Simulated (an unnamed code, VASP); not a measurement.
# Cross-check of TiC between VASP and the unnamed code, part 2 of 2

Aim: how closely do two programs agree when they are given the same cell, functional and k mesh? The cell is taken from a series of runs on this material, whose earlier steps may have relaxed, scaled, displaced or heated it; both programs get it as it stands.

VASP 6.6.1 and the unnamed code.

So far: Set-up; VASP: zone-centre phonons, PBEsol.

## Step 3: unnamed code: zone-centre phonons, PBEsol

Level of this step: the unnamed code beside VASP: Kohn-Sham DFT, plane waves, PBEsol (unnamed code).

The unnamed code runs on its default PAW (the set named soft_2) files.

The same cell, functional, mesh and smearing now go to the unnamed code, which takes its cutoff from its data sets.

input.yaml

```yaml
crystal:
  lattice:
    - [0.0, 2.1358365578, 2.1358365578]
    - [2.1358365578, 0.0, 2.1358365578]
    - [2.1358365578, 2.1358365578, 0.0]
  atoms:
    - { symbol: Ti, position: [0.0, 0.0, 0.0] }
    - { symbol: C, position: [0.5, 0.5, 0.5] }
kpoints:
  mp_grid: { grid: [16, 16, 16] }
hamiltonian:
  xc: pbesol
scf:
  occupations: { method: methfessel_paxton, width: 0.2 }
output:
  eigenvalues: true
phonons:
  method: dfpt
  qmesh: [4, 4, 4]
  temperatures: { t_max: 1000, t_step: 50 }
  qpath:
    path:
      - [[0.0, 0.0, 0.0], [0.5, 0.0, 0.5], [0.625, 0.25, 0.625]]
      - [[0.375, 0.375, 0.75], [0.0, 0.0, 0.0], [0.5, 0.5, 0.5], [0.5, 0.25, 0.75], [0.5, 0.0, 0.5]]
    npoints: 10
```

Run with:

```sh
$ dft run input.yaml --threads 8 --pin off --max-ram 30720MiB --backend cpu --events-out ev --progress --plain --runs-dir out
```

Numbers of over 12 decimals in the logs are rounded to 6 here.

The program printed:

```text
Engine: dft, aarch64-unknown-linux-gnu
Pseudopotentials: kind: paw
Pseudopotential: Ti, paw, valence charge 12, recommended cutoff 420 eV (normal), Ti.paw
Pseudopotential: C, paw, valence charge 4, recommended cutoff 420 eV (normal), C.paw
Functional definition: PBEsol
  exchange = pbesol_x
  correlation = pbesol_c
Crystal: 2 atoms, lattice volume = 19.487 Å³
Basis set: ecut = 420 eV, 339 PW (Γ), exchange–correlation on 48×48×48 points (8 copies of the dense FFT grid, shifted against one another)
Bands: 12, of which v1, the nominal top of the filled ones, is band 8 counted from 1 (7 counted from 0)
Symmetry: 48 space group operations
k-points: 145 of 4096
Non-local potential: Ti, projectors of the file, l = 0: 3, l = 1: 2, l = 2: 3, l = 3: 1
Non-local potential: C, projectors of the file, l = 0: 2, l = 1: 2, l = 2: 1
PAW form: soft (Blöchl's): semilocal exchange-correlation on the pseudo side does not see the compensation charge
PAW frozen core: Ti, regenerated for the run's functional, and the local potential with it (the file was generated under x = pbe(κ = 0.804, μ = 0.219515), c = pbe(β = 0.066725))
PAW frozen core: C, regenerated for the run's functional, and the local potential with it (the file was generated under x = pbe(κ = 0.804, μ = 0.219515), c = pbe(β = 0.066725))
PAW one-centre angular grid: Ti, 590 points (default); XC on 64 Gauss nodes
PAW one-centre angular grid: C, 110 points (default); XC on 64 Gauss nodes
Initial density: superposition of atomic densities (neutral atoms: chi_scale 0, normalization atom), corrected by the library's trained network
Initial wavefunctions: pseudopotential atomic-orbital guess
Functional: x = pbesol(κ = 0.804, μ = 0.123457), c = pbesol(β = 0.046)
SCF iter   1: F=—  HF=-2722.421123 eV  |F-HF|=—  |Δ(HF+E_count)|=         —  Δρ=1.05e-2  dr2=2.42e-2  ethr=1.77e-3  ⟨swp⟩=4.4  Hψ=8527  notcnv=0
preconditioner: auto → none  [metal: Δε(μ)=0.073 eV  Ē_g=8.125 eV  σ=0.200 eV  W_gap=0.30  n_scr=8 (ndim 8)  ℏωp=23.8 eV  f_vac=0.000  D(μ)=0.33/eV (n_scr^D=0)  sad-step TF]
SCF iter   2: F=—  HF=-2722.417522 eV  |F-HF|=—  |Δ(HF+E_count)|=   3.60e-3  S|Δr|=    0.00e0  Δρ=7.05e-3  dr2=1.20e-2  ethr=1.51e-4  ⟨swp⟩=1.0  Hψ=2900  notcnv=0
SCF iter   3: F=—  HF=-2722.415119 eV  |F-HF|=—  |Δ(HF+E_count)|=   2.40e-3  S|Δr|=    0.00e0  Δρ=6.32e-4  dr2=4.82e-5  ethr=7.47e-5  ⟨swp⟩=2.1  Hψ=2113  notcnv=0
SCF iter   4: F=—  HF=-2722.415104 eV  |F-HF|=—  |Δ(HF+E_count)|=   1.49e-5  S|Δr|=    0.00e0  Δρ=1.16e-4  dr2=1.02e-6  ethr=3.01e-7  ⟨swp⟩=3.0  Hψ=2928  notcnv=0
SCF iter   5: F=—  HF=-2722.415103 eV  |F-HF|=—  |Δ(HF+E_count)|=   1.43e-6  S|Δr|=    0.00e0  Δρ=4.08e-6  dr2=3.02e-9  ethr=6.37e-9  ⟨swp⟩=2.4  Hψ=2222  notcnv=0
SCF iter   6: F=—  HF=-2722.415103 eV  |F-HF|=—  |Δ(HF+E_count)|=  4.69e-10  S|Δr|=    0.00e0  Δρ=5.28e-7  dr2=2.70e-11  ethr=1.89e-11  ⟨swp⟩=2.1  Hψ=2386  notcnv=0
SCF iter   7: F=-2722.415103 eV  HF=-2722.415103 eV  |F-HF|=0.00e0  |Δ(HF+E_count)|=  1.36e-12  S|Δr|=    0.00e0  Δρ=3.90e-8  dr2=1.15e-13  ethr=1.00e-12  ⟨swp⟩=4.7  Hψ=6028  notcnv=0
the search or the solves at the SCF's close seem to have found levels that the self-consistency loop had missed (the run counts 2). By its estimate they hold under 1e-12 electrons; where the run keeps them, the occupations were computed again with them
SCF 1 converged in 7 iterations: F = -2722.415103 eV  dr2 = 1.15e-13
  greatest PAW one-centre occupation: 0.999 electrons in one spin orbital (limit 2), on the Ti atom at site 0 (counted from 0), in its partial waves of l = 0
Initial density: read from a saved state, or passed on in memory by an earlier SCF of this step, an earlier step, the calling program or the single point that the run made first
iter 1 solved again at ethr=9.22e-10 eV; its pass at ethr=3.10e-3 eV (dr2=1.48e-7 eV) is discarded
SCF iter   1: F=—  HF=-2722.415103 eV  |F-HF|=—  |Δ(HF+E_count)|=         —  Δρ=4.72e-8  dr2=2.13e-13  ethr=9.22e-10  ⟨swp⟩=3.0  Hψ=13547  notcnv=0
eigensolver tolerance schedule: the retry pair's looser diagonalisation over-reported the residual by 691672.70 of it (diagonalisation noise at 0.26 of the residual, at the tolerance the schedule requests for it); recorded, not acted on — ethr = c·dr2/N_el stays at c = 1.0e-1
preconditioner: auto → none  [metal: Δε(μ)=0.024 eV  Ē_g=8.160 eV  σ=0.200 eV  W_gap=0.10  n_scr=8 (ndim 8)  ℏωp=23.8 eV  f_vac=0.000  D(μ)=0.33/eV (n_scr^D=0)]
SCF iter   2: F=-2722.415103 eV  HF=-2722.415103 eV  |F-HF|=0.00e0  |Δ(HF+E_count)|=  2.12e-10  S|Δr|=    0.00e0  Δρ=2.21e-8  dr2=5.73e-14  ethr=1.00e-12  ⟨swp⟩=3.1  Hψ=4219  notcnv=0
SCF 2 converged in 2 iterations: F = -2722.415103 eV  dr2 = 5.73e-14
phonons: the bands overlap, so this run is a metal and interpolates without the dipole-dipole term. If the crystal is really an insulator or semiconductor, its LO-TO splitting is missing
NSCF: frozen V_eff on 145 k-points
NSCF: frozen V_eff on 349 k-points
DFPT response loops at q = (0, 0, 0) (fractional): preconditioner auto → Kerker (q_TF=auto, 2.640 Å⁻¹) (partly filled bands, converged f_vac=0.000); β = 1.00, the filter's whole step (`scf.mixing.beta` (0.50) is not read by the response loops under this deck's `scf.mixing.preconditioner`; to damp them name `kerker` or `kerker_dos`, under which they read `scf.mixing.beta`, and type it under 1.00, their step now; both keys bind the ground state too); Broyden in place of MSR1
NSCF: frozen V_eff on 4352 k-points
DFPT response loops at q = (0, 0, 0.25) (fractional): mixed as the last ones told, above
NSCF: frozen V_eff on 2196 k-points
DFPT response loops at q = (0, 0, -0.5) (fractional): mixed as the last ones told, above
NSCF: frozen V_eff on 2320 k-points
DFPT response loops at q = (0, 0.25, 0.25) (fractional): mixed as the last ones told, above
NSCF: frozen V_eff on 8192 k-points
DFPT response loops at q = (0, 0.25, -0.5) (fractional): mixed as the last ones told, above
NSCF: frozen V_eff on 4352 k-points
DFPT response loops at q = (0, 0.25, -0.25) (fractional): mixed as the last ones told, above
NSCF: frozen V_eff on 1242 k-points
DFPT response loops at q = (0, -0.5, -0.5) (fractional): mixed as the last ones told, above
NSCF: frozen V_eff on 2320 k-points
DFPT response loops at q = (0.25, -0.5, -0.25) (fractional): mixed as the last ones told, above
SCF converged after 7 iterations
Stability not checked: this state was not tested for a lower state beside it, because cold or Methfessel-Paxton smearing, or corrected tetrahedra, fill the levels in a way that the test cannot read (fill_not_monotonic; see scf.lower_state_search)
Free energy (F): -2722.415103 eV
Harris-Foulkes:  -2722.415103 eV  (|F-HF|=0.00e0)
Internal energy: -2722.414714 eV  (E = F + TS)
E sigma→0 (E₀):  -2722.415006 eV
Entropy (-TS):   -0.000389 eV (-0.195 meV/atom)
Fermi energy:    15.298596 eV
Step filling:    the computed levels leave a gap of 0.0000 eV = 0.0 smearing widths at the electron count; against every level under it full and every level over it empty, smearing changes F+E_penalty+E_count by -0.578 meV and its σ→0 estimate by -0.481 meV
--- Per-component energies (eV) ---
  E_band       = -99.451155
  E_kinetic    = 364.218711
  E_local      = -750.485917  (includes V_loc(G=0)·N_el)
  E_nonlocal   = 33.446805
  E_hartree    = 306.531456
  E_xc         = -147.027423
  E_vxc        = -184.351663  (∫ρ·V_xc dr)
  E_paw        = -1116.502038  (= ΣΔE_a)
  E_vpaw       = -175.342168  (= ΣTr[D̂ρ^β])
  E_aug_tail   = 0.000162  (compensation charges beyond the density's cutoff)
  E_ewald      = -1412.756954
  E_core_change = 0.160485  (= ΣΔE_core)
  E_smearing   = -0.000389  (= −TS)
  E_closure    = 0.000000  (closes the sum)
  Σ components = -2722.415103   (vs F -2722.415103, Δ=0.00e0)
--- Band table (eV; the first three rows and the last of 145) ---
  k-point 0: bands = [... 4 lower, 2.7413, 15.9896, 15.9896, 15.9896, 17.0628, 17.0628, 17.0628, 17.1367]
  k-point 1: bands = [... 4 lower, 2.8357, 15.5330, 15.7916, 15.7916, 16.3763, 16.3763, 17.3124, 18.1587]
  k-point 2: bands = [... 4 lower, 3.1125, 14.6302, 15.0046, 15.0046, 16.4469, 16.4469, 17.6647, 19.2789]
  k-point 144: bands = [... 4 lower, 5.7355, 12.0667, 12.0667, 12.5015, 18.2485, 18.2485, 19.0607, 20.8470]
--- Phonons (Γ-DFPT): 2 representative perturbations + reference (Σ response iterations 6) ---
  ASR residual: 5.842e-6 → 0.000e0 eV/Å²; symmetrization residual: 2.445e-7 eV/Å²
  ASR residual per site (eV/Å²): 4.55e-6 5.84e-6
  Γ frequencies (cm⁻¹): 0.00 0.00 0.00 557.81 557.81 557.81
--- Phonons (arbitrary-q DFPT): 8 irreducible q on the 4×4×4 mesh ---
  q = [0.0000, 0.0000, 0.0000] (star 1, of the zone-centre solve; hermiticity 4.45e-8, symmetrization 6.32e-13): -0.00 0.00 0.00 557.81 557.81 557.81
  q = [0.0000, 0.0000, 0.2500] (star 8, 2 solved perturbations on 2176 of 4096 k-point pairs; hermiticity 6.65e-8, symmetrization 2.95e-13): 198.84 198.84 316.94 571.19 571.19 681.97
  q = [0.0000, 0.0000, -0.5000] (star 4, 2 solved perturbations on 1098 of 4096 k-point pairs; hermiticity 1.80e-14, symmetrization 1.16e-13): 278.89 278.89 469.97 597.39 597.39 744.40
  q = [0.0000, 0.2500, 0.2500] (star 6, 4 solved perturbations in 3616 linear systems a pass and spin channel, the states on 1160 of 4096 k-point pairs; hermiticity 1.65e-8, symmetrization 2.33e-14): 212.86 212.86 317.82 544.07 544.07 672.96
  q = [0.0000, 0.2500, -0.5000] (star 24, 4 solved perturbations in 12544 linear systems a pass and spin channel, the states on 4096 of 4096 k-point pairs; hermiticity 8.40e-8, symmetrization 7.60e-14): 295.17 320.78 404.94 573.72 621.91 680.89
  q = [0.0000, 0.2500, -0.2500] (star 12, 4 solved perturbations in 6672 linear systems a pass and spin channel, the states on 2176 of 4096 k-point pairs; hermiticity 6.41e-8, symmetrization 5.09e-14): 269.24 285.05 409.91 588.78 613.30 709.95
  q = [0.0000, -0.5000, -0.5000] (star 3, 4 solved perturbations in 1940 linear systems a pass and spin channel, the states on 621 of 4096 k-point pairs; hermiticity 9.13e-8, symmetrization 4.61e-14): 303.54 303.54 377.46 551.06 551.06 613.53
  q = [0.2500, -0.5000, -0.2500] (star 6, 4 solved perturbations in 3498 linear systems a pass and spin channel, the states on 1160 of 4096 k-point pairs; hermiticity 9.48e-8, symmetrization 4.35e-14): 344.36 344.36 366.64 601.83 601.83 668.46
  sum rule: each row above includes the acoustic sum rule's correction from the zone centre's row sums; it moved no ω² by more than (0.36 cm⁻¹)²
  mesh force constants: q→R imaginary residual 1.02e-18; ASR residual 5.842e-6 → 0.000e0 eV/Å²; symmetrization residual 1.776e-14 eV/Å²
  interpolated dispersion: 62 rows × 6 modes
  density of states and harmonic sums: on the 28×28×28 q-mesh, interpolated from the force constants of a 4×4×4 supercell (no non-analytic term)
  largest difference from the sums on the solved wave vectors: F 8.52e-3 eV, S 1.25e-5 and C_V 4.03e-6 eV/K
  zero-point energy: 0.173215 eV/cell   skipped modes (ω ≤ 0): 3   left out of the sums: 2.28e-5 of the cell's modes: C_V's classical limit lies that fraction below 3 k_B per atom; for a crystal, a wire or a layer, F and S can be off by more, and a phonons.interpolated_qmesh denser along its periods is the remedy for the sampling
```

Run time: 2 min. Hardware: 8 threads of Arm Neoverse V1, shared host; peak memory 2.7 GiB.

## Step 4: Comparison

Known differences besides the potentials themselves: VASP's run holds the zone centre alone; the cutoff is 420 eV in the unnamed code and 600 eV in VASP; the unnamed code makes its cores anew for this functional, VASP keeps those of its PBE data sets. Total energies have different zeros and are not compared.

Compared:

```tsv
quantity	unnamed code	VASP	difference
optical mode 1 to 3 (cm⁻¹)	557.8	558.4	-0.10 %
```

Modes are paired by rising frequency, not by their patterns, so a pair may set unlike modes beside each other; they are those without the splitting of longitudinal modes.

## Step 5: Summary of results

| Quantity | Value |
| --- | --- |
| r.m.s. difference of the optical zone-centre modes, each program's sorted by frequency (zone-centre phonons, PBEsol) | 0.54 cm⁻¹ |

**Reading.** The r.m.s. difference of the optical zone-centre modes, each program's sorted by frequency is 0.54 cm⁻¹ (zone-centre phonons, PBEsol). How closely two codes agree says nothing of how well the functional describes the real material.

[Lines on the potential files, build, host, timing and source positions are cut from VASP's logs without a mark.]

[Logs are printed without paths, hosts, clocks, repeated set-up lines and the standing remarks that a program may print on its own settings, such as how far it seeks lower states.]

[Hosts, paths, dates, database ids (printed as entryN), source tags and the programs' standing remarks are cut or masked in the printed files.]

[VASP runs that did not converge can be left out without a line of their own.]
